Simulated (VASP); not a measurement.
# Band-edge properties of CaC2 (I4/mmm), part 6 of 11

Wanted: where the band edges of CaC2 lie, how heavy the carriers are and how strain moves the gap. The start is a computed cell from the Materials Project.

VASP 6.6.1, plane waves and PAW; the level of theory is named at each step.

So far, least gap on mesh and path (eV): step 3 (bands on a dense mesh, PBEsol) 1.14; step 5 (bands with spin-orbit coupling, PBEsol, spin-orbit coupling) 1.17; step 8 (bands on the mesh of the strain series, PBEsol) 1.14.

### Step 9. Strained cell, atoms relaxed, strain hydrostatic -0.5 %

Level of this step: PBEsol; plane waves and PAW (Ca_sv, C) (VASP).

Strain can move atoms inside the cell where symmetry leaves them free, so a relaxation comes before the gap is read.

File INCAR:

```
SYSTEM = CaC2
PREC = Accurate
ENCUT = 520
EDIFF = 1E-06
NELM = 100
ISMEAR = 0
SIGMA = 0.02
LREAL = .FALSE.
ALGO = Normal
GGA = PS
NBANDS = 15
LORBIT = 11
LWAVE = .FALSE.
LCHARG = .FALSE.
KPAR = 4
IBRION = 2
NSW = 30
ISIF = 2
EDIFFG = -0.003
```

File POSCAR:

```
CaC2
1.0
   -1.9246275050      1.9246275050      3.1861004450
    1.9246275050     -1.9246275050      3.1861004450
    1.9246275050      1.9246275050     -3.1861004450
Ca C
1 2
Direct
    0.0000000000      0.0000000000      0.0000000000
    0.5986632771      0.5986632771      0.0000000000
    0.4013367229      0.4013367229      0.0000000000
```

File KPOINTS:

```
Automatic mesh
0
Gamma
10 10 10
0 0 0
```

The projector-augmented-wave data sets are Ca_sv and C (PBE family, release 64).

Command:

```console
> mpirun -np 4 vasp_std
```

The program printed:

```text
[... set-up lines as in an earlier step ...]
 entering main loop
       N       E                     dE             d eps       ncg     rms          rms(c)
DAV:   1     0.119508194276E+03    0.11951E+03   -0.89692E+03  3060   0.114E+03
DAV:   2    -0.171012009665E+02   -0.13661E+03   -0.13129E+03  3760   0.280E+02
DAV:   3    -0.233521187928E+02   -0.62509E+01   -0.61735E+01  4309   0.593E+01
DAV:   4    -0.236208358643E+02   -0.26872E+00   -0.26860E+00  4750   0.104E+01
DAV:   5    -0.236227606406E+02   -0.19248E-02   -0.19247E-02  4253   0.930E-01    0.881E+00
DAV:   6    -0.213621594973E+02    0.22606E+01   -0.48932E+00  3592   0.122E+01    0.427E+00
DAV:   7    -0.211706305110E+02    0.19153E+00   -0.13873E+00  4590   0.629E+00    0.170E+00
DAV:   8    -0.211712608431E+02   -0.63033E-03   -0.21463E-01  3816   0.300E+00    0.448E-01
DAV:   9    -0.211640966119E+02    0.71642E-02   -0.33350E-02  3832   0.113E+00    0.127E-01
DAV:  10    -0.211645794576E+02   -0.48285E-03   -0.35472E-03  4727   0.376E-01    0.684E-02
DAV:  11    -0.211646641187E+02   -0.84661E-04   -0.13060E-04  4339   0.811E-02    0.504E-02
DAV:  12    -0.211646060589E+02    0.58060E-04   -0.24438E-04  3781   0.110E-01    0.743E-03
DAV:  13    -0.211646080047E+02   -0.19458E-05   -0.19218E-05  4437   0.311E-02    0.475E-03
DAV:  14    -0.211646077653E+02    0.23943E-06   -0.53494E-07  2600   0.657E-03
   1 F= -.21164608E+02 E0= -.21164608E+02  d E =-.211646E+02
 curvature:   0.00 expect dE= 0.000E+00 dE for cont linesearch  0.000E+00
 trial: gam= 0.00000 g(F)=  0.169E-01 g(S)=  0.000E+00 ort = 0.000E+00 (trialstep = 0.100E+01)
 search vector abs. value=  0.169E-01
 bond charge predicted
       N       E                     dE             d eps       ncg     rms          rms(c)
DAV:   1    -0.211362746438E+02    0.28333E-01   -0.27329E+00  3060   0.970E+00    0.639E-01
DAV:   2    -0.211241001219E+02    0.12175E-01   -0.50391E-02  3823   0.134E+00    0.341E-01
DAV:   3    -0.211224396601E+02    0.16605E-02   -0.10046E-02  3865   0.518E-01    0.152E-01
DAV:   4    -0.211224240011E+02    0.15659E-04   -0.10919E-03  3746   0.206E-01    0.596E-02
DAV:   5    -0.211224019866E+02    0.22014E-04   -0.18041E-04  3781   0.766E-02    0.105E-02
DAV:   6    -0.211223994591E+02    0.25276E-05   -0.17270E-05  3832   0.276E-02    0.431E-03
DAV:   7    -0.211223991659E+02    0.29317E-06   -0.12860E-06  2912   0.627E-03
   2 F= -.21122399E+02 E0= -.21122399E+02  d E =0.422086E-01
 trial-energy change:    0.042209  1 .order    0.039942   -0.016892    0.096776
 step:   0.1347(harm=  0.1486)  dis= 0.00272  next Energy=   -21.165740 (dE=-0.113E-02)
 bond charge predicted
       N       E                     dE             d eps       ncg     rms          rms(c)
DAV:   1    -0.211759480817E+02   -0.53549E-01   -0.20295E+00  3060   0.830E+00    0.559E-01
DAV:   2    -0.211671289071E+02    0.88192E-02   -0.35079E-02  3858   0.114E+00    0.291E-01
DAV:   3    -0.211657855080E+02    0.13434E-02   -0.91354E-03  3837   0.489E-01    0.116E-01
DAV:   4    -0.211657860511E+02   -0.54313E-06   -0.13472E-03  3683   0.221E-01    0.538E-02
DAV:   5    -0.211657435032E+02    0.42548E-04   -0.27487E-04  3767   0.937E-02    0.934E-03
DAV:   6    -0.211657418657E+02    0.16375E-05   -0.18496E-05  3771   0.277E-02    0.320E-03
DAV:   7    -0.211657418970E+02   -0.31311E-07   -0.94343E-07  2975   0.547E-03
   3 F= -.21165742E+02 E0= -.21165742E+02  d E =-.113413E-02
 curvature:  -0.07 expect dE=-0.198E-07 dE for cont linesearch -0.198E-07
 trial: gam=-0.00396 g(F)=  0.267E-06 g(S)=  0.000E+00 ort = 0.671E-04 (trialstep = 0.827E+00)
 search vector abs. value=  0.104E-09
 reached required accuracy - stopping structural energy minimisation
```

The job ended after 57 s (4 MPI ranks of AMD EPYC 7R43, shared host; peak memory 0.78 GiB; 3.7 min of CPU time).

OUTCAR, selected parts (step 9):

```text
   ENCUT  =  520.0 eV  38.22 Ry    6.18 a.u.   7.79  7.79  7.79*2*pi/ulx,y,z

   NELECT =      18.0000    total number of electrons

 E-fermi :   1.6347

 k-point     1 :       0.0000    0.0000    0.0000
  band No.  band energies     occupation
    ...
      5     -11.3787      2.00000
      6      -1.2522      2.00000
      7      -0.7476      2.00000
      8       0.5283      2.00000
      9       0.5283      2.00000
     10       4.5826      0.00000
     11       4.5826      0.00000
     12       5.8142      0.00000
     13       6.6888      0.00000
     14       7.4195      0.00000
    ...

  Total       -0.2703995     -0.2703995     -0.3384466      0.0000000      0.0000000      0.0000000
  in kB       -9.1770607     -9.1770607    -11.4865039      0.0000000      0.0000000      0.0000000
  external PRESSURE =      -9.9468751 kB  Pullay stress =       0.0000000 kB

 POSITION                                       TOTAL-FORCE (eV/Angst)
 -----------------------------------------------------------------------------------
     -0.00000      0.00000      0.00000        -0.000000     -0.000000      0.000000
      0.00000      0.00000      3.81752        -0.000000     -0.000000      0.001663
      0.00000      0.00000      2.55468         0.000000      0.000000     -0.001663
 -----------------------------------------------------------------------------------
    total drift:                                0.000000      0.000000      0.000000

  FREE ENERGIE OF THE ION-ELECTRON SYSTEM (eV)
  ---------------------------------------------------
  free  energy   TOTEN  =       -21.1657418970 eV

  energy  without entropy=      -21.1657418970  energy(sigma->0) =      -21.16574190

[... 4 parts as in an earlier step ...]

[... 13 further parts left out ...]
```

The steps of the relaxation:

```tsv
step	energy less that of the first step (eV)	largest force (eV/Å)
1	0.0000	0.4184
2	0.0422	2.3972
3	-0.0011	0.0017
```

This step gave:

| Quantity | Value |
| --- | --- |
| SCF cycles | 28 |
| bands | 15 |
| free energy (TOTEN) | -21.17 eV |
| Fermi energy | 1.635 eV |
| pressure | -0.9947 GPa |
| valence top at k | -0.4, -0.4, 0.4 |
| least direct gap at k | 0.5, 0.5, 0 |
| gap on the k-mesh | 1.093 eV |
| least direct gap on the k-mesh | 2.184 eV |

The relaxation ends 0.4 meV an atom lower, with a largest force of 0.0017 eV/Å.

### Step 10. Bands of the strained cell, strain hydrostatic -0.5 %

The gap is read at the strained, relaxed geometry.

INCAR: that of step 9 with these lines changed.

```diff
@@ -10,3 +10,3 @@
 GGA = PS
-NBANDS = 15
+NBANDS = 22
 LORBIT = 11
@@ -15,5 +15,2 @@
 KPAR = 4
-IBRION = 2
-NSW = 30
 ISIF = 2
-EDIFFG = -0.003
```

File POSCAR:

```
CaC2
1.0
   -1.9246275050      1.9246275050      3.1861004450
    1.9246275050     -1.9246275050      3.1861004450
    1.9246275050      1.9246275050     -3.1861004450
Ca C
1 2
Direct
    0.0000000000      0.0000000000      0.0000000000
    0.5990898653      0.5990898653      0.0000000000
    0.4009101347      0.4009101347      0.0000000000
```

KPOINTS is that of step 9.

File KPOINTS_OPT:

```
Line mode
16
Line-mode
Reciprocal
  0.00000000   0.00000000   0.00000000 GAMMA
  0.50000000  -0.50000000   0.00000000 X

  0.50000000  -0.50000000   0.00000000 X
  0.50000000  -0.50000000   0.18245025 Y

  0.50000000  -0.50000000   0.18245025 Y
  0.34122512  -0.34122512   0.34122512 S

  0.34122512  -0.34122512   0.34122512 S
  0.00000000   0.00000000   0.00000000 GAMMA

  0.00000000   0.00000000   0.00000000 GAMMA
  0.50000000   0.50000000  -0.50000000 Z

  0.50000000   0.50000000  -0.50000000 Z
  0.65877488   0.34122512  -0.34122512 S1

  0.65877488   0.34122512  -0.34122512 S1
  0.50000000   0.00000000   0.00000000 N

  0.50000000   0.00000000   0.00000000 N
  0.75000000  -0.25000000  -0.25000000 P

  0.75000000  -0.25000000  -0.25000000 P
  0.81754975   0.18245025  -0.50000000 Y1

  0.81754975   0.18245025  -0.50000000 Y1
  0.50000000   0.50000000  -0.50000000 Z

  0.50000000  -0.50000000   0.00000000 X
  0.75000000  -0.25000000  -0.25000000 P
```

Command:

```console
> mpirun -np 4 vasp_std
```

The program printed:

```text
[... set-up lines as in an earlier step ...]
 entering main loop
       N       E                     dE             d eps       ncg     rms          rms(c)
DAV:   1     0.116554107031E+03    0.11655E+03   -0.83920E+03  4488   0.777E+02
DAV:   2    -0.177015182487E+02   -0.13426E+03   -0.12607E+03  5264   0.218E+02
DAV:   3    -0.233846448491E+02   -0.56831E+01   -0.56290E+01  5454   0.430E+01
DAV:   4    -0.235672670856E+02   -0.18262E+00   -0.18244E+00  6412   0.675E+00
DAV:   5    -0.235680948621E+02   -0.82778E-03   -0.82776E-03  5580   0.479E-01    0.872E+00
DAV:   6    -0.213618432883E+02    0.22063E+01   -0.20827E+00  4946   0.819E+00    0.414E+00
DAV:   7    -0.211727890753E+02    0.18905E+00   -0.88022E-01  5332   0.461E+00    0.171E+00
DAV:   8    -0.211704930842E+02    0.22960E-02   -0.92852E-02  5278   0.177E+00    0.368E-01
DAV:   9    -0.211660614103E+02    0.44317E-02   -0.16009E-02  5624   0.863E-01    0.163E-01
DAV:  10    -0.211656625831E+02    0.39883E-03   -0.16195E-03  5300   0.253E-01    0.617E-02
DAV:  11    -0.211657744757E+02   -0.11189E-03   -0.31690E-04  5024   0.971E-02    0.363E-02
DAV:  12    -0.211657422888E+02    0.32187E-04   -0.61617E-05  4998   0.421E-02    0.744E-03
DAV:  13    -0.211657428022E+02   -0.51340E-06   -0.45764E-06  5166   0.119E-02
   1 F= -.21165743E+02 E0= -.21165743E+02  d E =-.147223E-18
 Start KPOINTS_OPT (optional k-point list driver)
k-point batch [1-102\176]
       N       E                     dE             ncg
DAV:   1    -0.772926783774E+04   -0.57642E+05     4488
DAV:   2    -0.210171533550E+05   -0.13288E+05     5278
DAV:   3    -0.215507276302E+05   -0.53357E+03     5552
DAV:   4    -0.215672748497E+05   -0.16547E+02     6394
DAV:   5    -0.215673652051E+05   -0.90355E-01     5640
DAV:   6    -0.215673662421E+05   -0.10369E-02     6206
DAV:   7    -0.215673662541E+05   -0.12092E-04     4782
DAV:   8    -0.215673662546E+05   -0.45820E-06     3554
k-point batch [103-176\176]
       N       E                     dE             ncg
DAV:   1     0.105515546522E+05   -0.52554E+05     3256
DAV:   2     0.118999701831E+04   -0.93616E+04     3826
DAV:   3     0.811604116187E+03   -0.37839E+03     4002
DAV:   4     0.798711517531E+03   -0.12893E+02     4494
DAV:   5     0.798654315844E+03   -0.57202E-01     3972
DAV:   6     0.798653209636E+03   -0.11062E-02     4414
DAV:   7     0.798653187965E+03   -0.21671E-04     3366
DAV:   8     0.798653187161E+03   -0.80348E-06     2476
```

Wall time 62 s (4 MPI ranks); peak memory 1 GiB; 4.1 min of CPU time.

From OUTCAR (step 10):

```text
   NELECT =      18.0000    total number of electrons

 E-fermi :   1.6170

 k-point     1 :       0.0000    0.0000    0.0000
  band No.  band energies     occupation
    ...
      5     -11.3799      2.00000
      6      -1.2530      2.00000
      7      -0.7481      2.00000
      8       0.5277      2.00000
      9       0.5277      2.00000
     10       4.5824      0.00000
     11       4.5824      0.00000
     12       5.8144      0.00000
     13       6.6887      0.00000
     14       7.4196      0.00000
    ...

  Total       -0.2581715     -0.2581715     -0.3384856      0.0000000      0.0000000      0.0000000
  in kB       -8.7620562     -8.7620562    -11.4878291      0.0000000      0.0000000      0.0000000
  external PRESSURE =      -9.6706472 kB  Pullay stress =       0.0000000 kB

 POSITION                                       TOTAL-FORCE (eV/Angst)
 -----------------------------------------------------------------------------------
      0.00000      0.00000      0.00000         0.000000      0.000000      0.000000
      0.00000      0.00000      3.81752        -0.000000     -0.000000     -0.002763
      0.00000      0.00000      2.55468        -0.000000     -0.000000      0.002763
 -----------------------------------------------------------------------------------
    total drift:                               -0.000000     -0.000000      0.000000

  FREE ENERGIE OF THE ION-ELECTRON SYSTEM (eV)
  ---------------------------------------------------
  free  energy   TOTEN  =       -21.1657428022 eV

  energy  without entropy=      -21.1657428022  energy(sigma->0) =      -21.16574280

[... 8 parts as in an earlier step ...]

[... 9 further parts left out ...]
```

This step gave:

```
SCF cycles                        : 13
bands                             : 22
Fermi energy                      : 1.617 eV
pressure                          : -0.9671 GPa
least gap on mesh and path        : 1.093 eV
least direct gap on mesh and path : 2.184 eV
valence top at k                  : 0.4, 0.4, -0.4
least direct gap at k             : 0.5, -0.5, 0
```

Electronic bands along the path, in eV, zero at the valence-band top; v1 is the highest filled band, c1 the lowest empty one:

```tsv
point	v4	v3	v2	v1	c1	c2	c3	c4
Γ	-2.76	-2.25	-0.98	-0.98	3.08	3.08	4.31	5.19
0.53 of the way	-3.07	-2.82	-1.41	-1.29	1.82	5.51	6.07	6.14
X	-3.09	-2.78	-1.60	-1.09	1.09	5.77	6.54	7.31
0.47 of the way	-3.28	-2.73	-1.83	-0.93	1.51	5.83	6.71	7.04
Y	-3.75	-2.55	-2.19	-0.66	2.74	6.02	6.15	6.76
0.47 of the way	-4.05	-2.66	-2.04	-0.49	4.03	5.33	6.34	6.85
S	-4.17	-2.79	-1.84	-0.42	4.91	5.39	6.10	6.88
0.47 of the way	-3.17	-3.07	-1.63	-1.16	3.47	4.05	5.98	6.95
Γ	-2.76	-2.25	-0.98	-0.98	3.08	3.08	4.31	5.19
0.53 of the way	-4.36	-1.41	-1.41	-0.26	3.59	4.89	4.89	5.84
Z	-4.60	-1.63	-1.63	-0.01	3.14	5.91	6.35	6.71
0.53 of the way	-4.48	-2.10	-1.72	-0.13	3.74	6.54	6.57	6.71
S1	-4.17	-2.79	-1.84	-0.42	4.91	5.39	6.10	6.88
0.47 of the way	-4.19	-2.75	-1.86	-0.64	4.87	5.74	5.75	6.55
N	-4.37	-2.40	-1.86	-0.85	4.76	5.79	6.12	6.35
0.53 of the way	-3.98	-2.32	-2.17	-0.58	3.72	3.86	6.80	7.15
P	-3.55	-2.37	-2.37	-0.39	3.19	3.19	6.80	7.30
0.53 of the way	-3.55	-2.63	-1.95	-0.73	2.13	5.03	6.79	6.99
Y1	-3.75	-2.55	-2.19	-0.66	2.74	6.02	6.15	6.76
0.47 of the way	-4.35	-2.12	-2.06	-0.24	4.29	5.34	6.39	6.44
Z	-4.60	-1.63	-1.63	-0.01	3.14	5.91	6.35	6.71
jump to X	-3.09	-2.78	-1.60	-1.09	1.09	5.77	6.54	7.31
0.47 of the way	-3.32	-2.69	-1.87	-0.76	1.67	4.95	6.62	7.31
P	-3.55	-2.37	-2.37	-0.39	3.19	3.19	6.80	7.30
```

Of the projections kept (Ca, C), the largest for each band there; the rest of the weight can lie on other orbitals:

```tsv
point	v4	v3	v2	v1	c1	c2	c3	c4
Γ	C 0.88	C 0.99	C 0.98	C 0.98	Ca 0.56	Ca 0.56	Ca 1.00	Ca 0.86
X	C 0.96	C 0.89	C 0.94	C 0.87	Ca 0.56	Ca 0.66	Ca 0.95	Ca 1.00
Y	C 0.92	C 0.89	C 0.89	C 0.87	C 0.56	Ca 0.66	Ca 0.90	Ca 0.95
S	C 0.90	C 0.88	C 0.89	C 0.87	Ca 0.90	C 0.80	Ca 0.56	Ca 0.87
Γ	C 0.88	C 0.99	C 0.98	C 0.98	Ca 0.56	Ca 0.56	Ca 1.00	Ca 0.86
Z	C 0.89	C 0.95	C 0.95	C 0.88	Ca 1.00	Ca 0.74	Ca 1.00	Ca 0.70
```

Between step 8 and this run (strain hydrostatic -0.5 %) the value for the least gap on mesh and path moves from 1.14 eV to 1.09 eV.

### Step 11. Strained cell, atoms relaxed, strain hydrostatic 0.5 %

INCAR: that of step 10 with these lines changed.

```diff
@@ -10,3 +10,3 @@
 GGA = PS
-NBANDS = 22
+NBANDS = 15
 LORBIT = 11
@@ -15,2 +15,5 @@
 KPAR = 4
+IBRION = 2
+NSW = 30
 ISIF = 2
+EDIFFG = -0.003
```

File POSCAR:

```
CaC2
1.0
   -1.9439704950      1.9439704950      3.2181215550
    1.9439704950     -1.9439704950      3.2181215550
    1.9439704950      1.9439704950     -3.2181215550
Ca C
1 2
Direct
    0.0000000000      0.0000000000      0.0000000000
    0.5986632771      0.5986632771      0.0000000000
    0.4013367229      0.4013367229      0.0000000000
```

KPOINTS is that of step 10.

Command:

```console
> mpirun -np 4 vasp_std
```

The program printed:

```text
[... set-up lines as in an earlier step ...]
 entering main loop
       N       E                     dE             d eps       ncg     rms          rms(c)
DAV:   1     0.115875297900E+03    0.11588E+03   -0.88412E+03  3060   0.113E+03
DAV:   2    -0.172437561820E+02   -0.13312E+03   -0.12819E+03  3788   0.278E+02
DAV:   3    -0.232340518760E+02   -0.59903E+01   -0.59574E+01  4168   0.583E+01
DAV:   4    -0.235136702900E+02   -0.27962E+00   -0.27952E+00  5056   0.105E+01
[...]
DAV:  12    -0.211484539805E+02    0.60320E-04   -0.25775E-04  3837   0.109E-01    0.724E-03
DAV:  13    -0.211484560858E+02   -0.21053E-05   -0.17868E-05  4342   0.304E-02    0.448E-03
DAV:  14    -0.211484558945E+02    0.19131E-06   -0.50181E-07  2642   0.610E-03
   1 F= -.21148456E+02 E0= -.21148456E+02  d E =-.211485E+02
[...]
N       E                     dE             d eps       ncg     rms          rms(c)
DAV:   1    -0.211164500530E+02    0.32006E-01   -0.27638E+00  3060   0.968E+00    0.687E-01
[...]
DAV:   6    -0.211010743502E+02    0.20967E-05   -0.26798E-05  3653   0.332E-02    0.418E-03
DAV:   7    -0.211010743278E+02    0.22422E-07   -0.16098E-06  3514   0.679E-03
   2 F= -.21101074E+02 E0= -.21101074E+02  d E =0.473816E-01
 trial-energy change:    0.047382  1 .order    0.050076   -0.016791    0.116944
 step:   0.1401(harm=  0.1256)  dis= 0.00282  next Energy=   -21.149640 (dE=-0.118E-02)
[...]
N       E                     dE             d eps       ncg     rms          rms(c)
DAV:   1    -0.211612934696E+02   -0.60219E-01   -0.20603E+00  3060   0.842E+00    0.585E-01
DAV:   2    -0.211510039948E+02    0.10289E-01   -0.40748E-02  3900   0.118E+00    0.312E-01
DAV:   3    -0.211496661776E+02    0.13378E-02   -0.82252E-03  3865   0.465E-01    0.140E-01
DAV:   4    -0.211496498865E+02    0.16291E-04   -0.91426E-04  3795   0.182E-01    0.531E-02
DAV:   5    -0.211496299145E+02    0.19972E-04   -0.16523E-04  3711   0.724E-02    0.989E-03
DAV:   6    -0.211496275718E+02    0.23427E-05   -0.15255E-05  3800   0.253E-02    0.409E-03
DAV:   7    -0.211496273016E+02    0.27017E-06   -0.11080E-06  2590   0.581E-03
   3 F= -.21149627E+02 E0= -.21149627E+02  d E =-.117141E-02
[...]
reached required accuracy - stopping structural energy minimisation
```

Elapsed: 46 s, on 4 MPI ranks; peak memory 0.8 GiB.

Parts of OUTCAR (step 11):

```text
  Total       -0.6768114     -0.6768114     -1.0925610      0.0000000      0.0000000      0.0000000
  in kB      -22.2913542    -22.2913542    -35.9844206      0.0000000      0.0000000      0.0000000
  external PRESSURE =     -26.8557096 kB  Pullay stress =       0.0000000 kB

 POSITION                                       TOTAL-FORCE (eV/Angst)
 -----------------------------------------------------------------------------------
      0.00000      0.00000      0.00000        -0.000000     -0.000000      0.000000
      0.00000      0.00000      3.85032        -0.000000     -0.000000      0.000630
      0.00000      0.00000      2.58592         0.000000      0.000000     -0.000630
 -----------------------------------------------------------------------------------
    total drift:                               -0.000000     -0.000000      0.000000

  FREE ENERGIE OF THE ION-ELECTRON SYSTEM (eV)
  ---------------------------------------------------
  free  energy   TOTEN  =       -21.1496273016 eV

  energy  without entropy=      -21.1496273016  energy(sigma->0) =      -21.14962730

[... 2 parts as in an earlier step ...]

[... 2 further parts left out ...]
[key lines of the parts left out:]
E-fermi :   1.4652
```

Relaxation path:

```tsv
step	energy less that of the first step (eV)	largest force (eV/Å)
1	0.0000	0.4172
2	0.0474	2.9054
3	-0.0012	0.0006
```

The relaxation ends 0.4 meV an atom lower, with a largest force of 6.3e-4 eV/Å.

(Continued in part 7 of 11.)

[Lines on the potential files, build, host, timing and source positions are cut from VASP's logs without a mark.]

[Logs are printed without paths, hosts, clocks, repeated set-up lines and the standing remarks that a program may print on its own settings, such as how far it seeks lower states.]

[Hosts, paths, dates, database ids (printed as entryN), source tags and the programs' standing remarks are cut or masked in the printed files.]

[In band tables of VASP the shares of atoms and orbitals are scaled to a sum of 1 inside the atoms' spheres.]

[Gaps and slopes under strain along one axis are those of the sampled path and mesh points; where strain splits equal valleys, another of them can be the edge.]
